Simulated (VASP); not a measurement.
# Si (Fd-3m) in VASP: further runs

Runs on Si. Level: PBEsol. Tasks: single point, relaxation of cell and atoms.

Program: VASP 6.6.1. These are calculated values, not measurements. Logs are shortened: lines on timing, memory, paths and dates and some standing lists are left out, and cuts for length are marked.

**1. The cell of the first run**

It takes space group Fd-3m (No. 227, cubic). Conventional cell: a = 5.434 Å, b = 5.434 Å, c = 5.434 Å, α = 90.00°, β = 90.00°, γ = 90.00°. Si (site symmetry -43m) has 4 Si at 2.35 Å within 3.1 Å.

**2. Single point, PBEsol**

INCAR reads:

```
SYSTEM = Si
PREC = Accurate
ENCUT = 500
EDIFF = 1E-6
ISMEAR = -1
SIGMA = 0.05
LREAL = .FALSE.
LASPH = .TRUE.
NELM = 120
ALGO = Normal
ISIF = 2
LWAVE = .FALSE.
LCHARG = .FALSE.
GGA = PS
NBANDS = 11
GGA_COMPAT = .FALSE.
```

KPOINTS reads:

```
regular mesh
0
G
  8 8 8
  0 0 0
```

POSCAR reads:

```
Si
1.0
    0.0000000000      2.7168733947      2.7168733947
    2.7168733947      0.0000000000      2.7168733947
    2.7168733947      2.7168733947      0.0000000000
Si
2
Direct
    0.7500000000      0.7500000000      0.7500000000
    0.5000000000      0.5000000000      0.5000000000
```

Potentials or basis: VASP PAW PBE potentials, release 64 (Si).

Command:

```bash
$ cat potpaw_PBE.64/Si/POTCAR > POTCAR
$ mpirun -np 1 vasp_std > vasp.out
```

OUTCAR:

```text
SYSTEM = Si
   PREC = Accurate
   ENCUT = 500
   EDIFF = 1E-6
   ISMEAR = -1
   LREAL = .FALSE.
   LASPH = .TRUE.
   NELM = 120
   ISIF = 2
   GGA = PS

 ion  position               nearest neighbor table
   1  0.750  0.750  0.750-   2 2.35   2 2.35   2 2.35   2 2.35
   2  0.500  0.500  0.500-   1 2.35   1 2.35   1 2.35   1 2.35

  LATTYP: Found a face centered cubic cell.
 ALAT       =     5.4337467894

  Lattice vectors:

 A1 = (   0.0000000000,   2.7168733947,   2.7168733947)
 A2 = (   2.7168733947,   0.0000000000,   2.7168733947)
 A3 = (   2.7168733947,   2.7168733947,   0.0000000000)

Analysis of symmetry for initial positions (statically):
=====================================================================
 Subroutine PRICEL returns:
 Original cell was already a primitive cell.

 Routine SETGRP: Setting up the symmetry group for a
 face centered cubic supercell.

 Subroutine GETGRP returns: Found 48 space group operations
 (whereof 24 operations were pure point group operations)
 out of a pool of 48 trial point group operations.

The static configuration has the point symmetry T_d .
 The point group associated with its full space group is O_h .

Analysis of symmetry for dynamics (positions and initial velocities):
=====================================================================
 Subroutine PRICEL returns:
 Original cell was already a primitive cell.

 Routine SETGRP: Setting up the symmetry group for a
 face centered cubic supercell.

 Subroutine GETGRP returns: Found 48 space group operations
 (whereof 24 operations were pure point group operations)
 out of a pool of 48 trial point group operations.

The dynamic configuration has the point symmetry T_d .
 The point group associated with its full space group is O_h .

 Subroutine INISYM returns: Found 48 space group operations
 (whereof 24 operations are pure point group operations),
 and found     1 'primitive' translations

----------------------------------------------------------------------------------------

                                     Primitive cell

  volume of cell :      40.1087

  direct lattice vectors                    reciprocal lattice vectors
     0.000000000  2.716873395  2.716873395    -0.184035075  0.184035075  0.184035075
     2.716873395  0.000000000  2.716873395     0.184035075 -0.184035075  0.184035075
     2.716873395  2.716873395  0.000000000     0.184035075  0.184035075 -0.184035075

  length of vectors
     3.842239202  3.842239202  3.842239202     0.318758101  0.318758101  0.318758101

  position of ions in fractional coordinates (direct lattice)
     0.750000000  0.750000000  0.750000000
     0.500000000  0.500000000  0.500000000

  ion indices of the primitive-cell ions
   primitive index   ion index
                 1           1
                 2           2

----------------------------------------------------------------------------------------

 KPOINTS: regular mesh

Automatic generation of k-mesh.
 Grid dimensions read from file:
 generate k-points for:    8    8    8

 Generating k-lattice:

  Cartesian coordinates                     Fractional coordinates (reciprocal lattice)
    -0.023004384  0.023004384  0.023004384     0.125000000  0.000000000  0.000000000
     0.023004384 -0.023004384  0.023004384     0.000000000  0.125000000  0.000000000
     0.023004384  0.023004384 -0.023004384     0.000000000  0.000000000  0.125000000

  Length of vectors
     0.039844763  0.039844763  0.039844763

  Shift w.r.t. Gamma in fractional coordinates (k-lattice)
     0.000000000  0.000000000  0.000000000

 Subroutine IBZKPT returns following result:
 ===========================================

 Found     29 irreducible k-points:

 Following reciprocal coordinates:
            Coordinates               Weight
  0.000000  0.000000  0.000000      1.000000
  0.125000  0.000000  0.000000      8.000000
  0.250000  0.000000  0.000000      8.000000
  0.375000  0.000000  0.000000      8.000000
  0.500000  0.000000  0.000000      4.000000
  0.125000  0.125000  0.000000      6.000000
[... 16 lines left out ...]
  0.500000  0.250000  0.125000     48.000000
 -0.375000  0.250000  0.125000     24.000000
 [... further k-points ...]
   k-points           NKPTS =     29   k-points in BZ     NKDIM =     29   number of bands    NBANDS=     11
   number of dos      NEDOS =    301   number of ions     NIONS =      2
   total plane-waves  NPLWV =  21952
   dimension x,y,z NGX =    28 NGY =   28 NGZ =   28
   dimension x,y,z NGXF=    56 NGYF=   56 NGZF=   56
   ions per type =               2
   NGX,Y,Z   is equivalent  to a cutoff of  12.12, 12.12, 12.12 a.u.
   NGXF,Y,Z  is equivalent  to a cutoff of  24.23, 24.23, 24.23 a.u.
 SYSTEM =  Si
   PREC   = accura    normal or accurate (medium, high low for compatibility)
   ISTART =      0    job   : 0-new  1-cont  2-samecut
   ICHARG =      2    charge: 1-file 2-atom 10-const
   ISPIN  =      1    spin polarized calculation?
   LNONCOLLINEAR =      F non collinear calculations
   LSORBIT =      F    spin-orbit coupling
   LASPH  =      T    aspherical Exc in radial PAW
   ENCUT  =  500.0 eV  36.75 Ry    6.06 a.u.   7.01  7.01  7.01*2*pi/ulx,y,z
   NELM   =    120;   NELMIN=  2; NELMDL= -5     # of ELM steps
   EDIFF  = 0.1E-05   stopping-criterion for ELM
   LREAL  =      F    real-space projection
   EDIFFG = 0.1E-04   stopping-criterion for IOM
   NSW    =      0    number of steps for IOM
   IBRION =     -1    ionic relax: 0-MD 1-quasi-New 2-CG
   NFREE  =      0    steps in history (QN), initial steepest desc. (CG)
   ISIF   =      2    stress and relaxation
   ISYM   =      2    0-nonsym 1-usesym 2-fastsym
   POTIM  = 0.5000    time-step for ionic-motion
   TEBEG  =    0.0;   TEEND  =   0.0 temperature during run
   PSTRESS=    0.0 pullay stress
   NELECT =       8.0000    total number of electrons
   NUPDOWN=      -1.0000    fix difference up-down
   EMIN   =  10.00;   EMAX   =-10.00  energy-range for DOS
   EFERMI =   0.00;   METHOD = LEGACY
   ISMEAR =    -1;   SIGMA  =   0.05  broadening in eV -4-tet -1-fermi 0-gaus
   EFERMI_NEDOS =   21; number of points for ismear=-14 and -15
   IALGO  =     38    algorithm
   IMIX   =      4    mixing-type and parameters
     AMIX     =   0.40;   BMIX     =  1.00
     AMIX_MAG =   1.60;   BMIX_MAG =  1.00
  volume/ion in A,a.u.               =      20.05       135.33
  Fermi-wavevector in a.u.,A,eV,Ry     =   0.956516  1.807553 12.448273  0.914922
  Thomas-Fermi vector in A             =   2.085451
   LORBIT       =      0    0 simple, 1 ext, 2 COOP (PROOUT), +10 PAW based schemes
   GGA     = PS    functional components
   LHFCALC =     F    Hartree Fock is set to
   AEXX    =    0.0000 exact exchange contribution
   IVDW    =     0    specifies the selected vdW correction
   LEPSILON=     F    determine dielectric tensor
   LRPA    =     F    only Hartree local field effects (RPA)
 non-spin polarized calculation
  energy-cutoff  :      500.00
  volume of cell :       40.11
 maximum number of plane-waves:      1036
   NGX = 13   NGY = 13   NGZ = 13

 number of electron       8.0000001 magnetization

 Free energy of the ion-electron system (eV)
  ---------------------------------------------------
  ext. energy  EPLUGINS =         0.00000000
  ---------------------------------------------------
  free energy    TOTEN  =       -11.48917431 eV

  energy without entropy =      -11.48910090  energy(sigma->0) =      -11.48913760

 E-fermi :   6.0059     XC(G=0):  -9.5465

 val. band max:        5.7745103502   @ k =   0.0000   0.0000   0.0000
 cond. band min:       6.2798523997   @ k =   0.3750   0.3750   0.0000
 fundamental gap:      0.5053420495
 Fermi energy:         6.0059342632

 k-point     1 :       0.0000    0.0000    0.0000
  band No.  band energies     occupation
      1      -6.2047      2.00000
      2       5.7745      1.98065
      3       5.7745      1.98065
      4       5.7745      1.98065
      5       8.2905      0.00000
      6       8.2905      0.00000
      7       8.2905      0.00000
      8       9.0795      0.00000
      9      13.4612      0.00000
     10      13.4612      0.00000
     11      13.4774      0.00000

 k-point     2 :       0.1250    0.0000    0.0000
  band No.  band energies     occupation
      1      -6.0000      2.00000
      2       4.1621      2.00000
      3       5.4824      1.99994
      4       5.4824      1.99994
      5       8.2150      0.00000
      6       8.7179      0.00000
      7       8.7179      0.00000
      8      10.4289      0.00000
      9      12.9570      0.00000
     10      12.9570      0.00000
     11      14.2838      0.00000

 k-point     3 :       0.2500    0.0000    0.0000
  band No.  band energies     occupation
      1      -5.4026      2.00000
      2       1.8251      2.00000
      3       5.0101      2.00000
      4       5.0101      2.00000
      5       7.7296      0.00000
      6       9.2307      0.00000
      7       9.2307      0.00000
      8      12.6088      0.00000
      9      12.9040      0.00000
     10      12.9040      0.00000
     11      14.5522      0.00000

 k-point     4 :       0.3750    0.0000    0.0000
  band No.  band energies     occupation
      1      -4.5042      2.00000
      2      -0.2025      2.00000
      3       4.6837      2.00000
      4       4.6837      2.00000
      5       7.3623      0.00000
      6       9.1631      0.00000
      7       9.1631      0.00000
      8      13.4575      0.00000
      9      14.2965      0.00000
     10      14.2965      0.00000
     11      15.3291      0.00000
[... 239 lines left out ...]
 k-point    22 :       0.3750    0.2500    0.1250
  band No.  band energies     occupation
      1      -4.8715      2.00000
      2       1.4772      2.00000
      3       3.0269      2.00000
      4       4.3343      2.00000
      5       8.1467      0.00000
      6       9.6096      0.00000
      7       9.8781      0.00000
      8      11.2277      0.00000
      9      13.4984      0.00000
     10      15.9767      0.00000
     11      16.6906      0.00000

 k-point    23 :       0.5000    0.2500    0.1250
  band No.  band energies     occupation
      1      -3.9788      2.00000
      2      -0.0823      2.00000
      3       2.4170      2.00000
      4       3.8259      2.00000
      5       8.5703      0.00000
      6       9.2526      0.00000
      7      10.7102      0.00000
      8      11.6545      0.00000
      9      14.7265      0.00000
     10      15.4073      0.00000
     11      17.6242      0.00000

 k-point    24 :      -0.3750    0.2500    0.1250
  band No.  band energies     occupation
      1      -3.3198      2.00000
      2      -1.0364      2.00000
      3       2.2895      2.00000
      4       3.5934      2.00000
      5       8.7714      0.00000
      6       8.8117      0.00000
      7      11.6299      0.00000
      8      12.8069      0.00000
      9      13.0932      0.00000
     10      16.2539      0.00000
     11      17.3869      0.00000

 [... further k-points ...]
[... 5 lines left out ...]
  --------------------------------------------------------------------------------------
  -------------------------------------------------------------------------------------
  Total        0.0279185      0.0279185      0.0279185      0.0000000      0.0000000     -0.0000000
  in kB        1.1152310      1.1152310      1.1152310      0.0000000      0.0000000     -0.0000000
  external PRESSURE =       1.1152310 kB  Pullay stress =       0.0000000 kB

 VOLUME and BASIS-vectors are now :
 -----------------------------------------------------------------------------
  energy-cutoff  :      500.00
  volume of cell :       40.11
      direct lattice vectors                 reciprocal lattice vectors
     0.000000000  2.716873395  2.716873395    -0.184035075  0.184035075  0.184035075
     2.716873395  0.000000000  2.716873395     0.184035075 -0.184035075  0.184035075
     2.716873395  2.716873395  0.000000000     0.184035075  0.184035075 -0.184035075

 POSITION                                       TOTAL-FORCE (eV/Angst)
 -----------------------------------------------------------------------------------
      4.07531      4.07531      4.07531        -0.000000     -0.000000      0.000000
      2.71687      2.71687      2.71687         0.000000      0.000000     -0.000000
 -----------------------------------------------------------------------------------
    total drift:                                0.000000      0.000000     -0.000000

  FREE ENERGIE OF THE ION-ELECTRON SYSTEM (eV)
  ---------------------------------------------------
  free  energy   TOTEN  =       -11.4891743067 eV

  energy  without entropy=      -11.4891009004  energy(sigma->0) =      -11.48913760
```

Wall time 7.7 s (1 thread of Intel Xeon 6975P-C, shared host); peak memory 0.15 GiB.

What came out:

```
Free energy            : -11.4892 eV
Pressure               : 0.1 GPa
Band gap on the k mesh : 0.51 eV, indirect (least direct gap 2.52 eV)
```

Caveat: the PAW data sets were made with another functional, which shifts forces and pressure a little. Expect the measured gap to be larger: semilocal functionals such as PBEsol lack the derivative discontinuity.

[end of part 1 of 2]
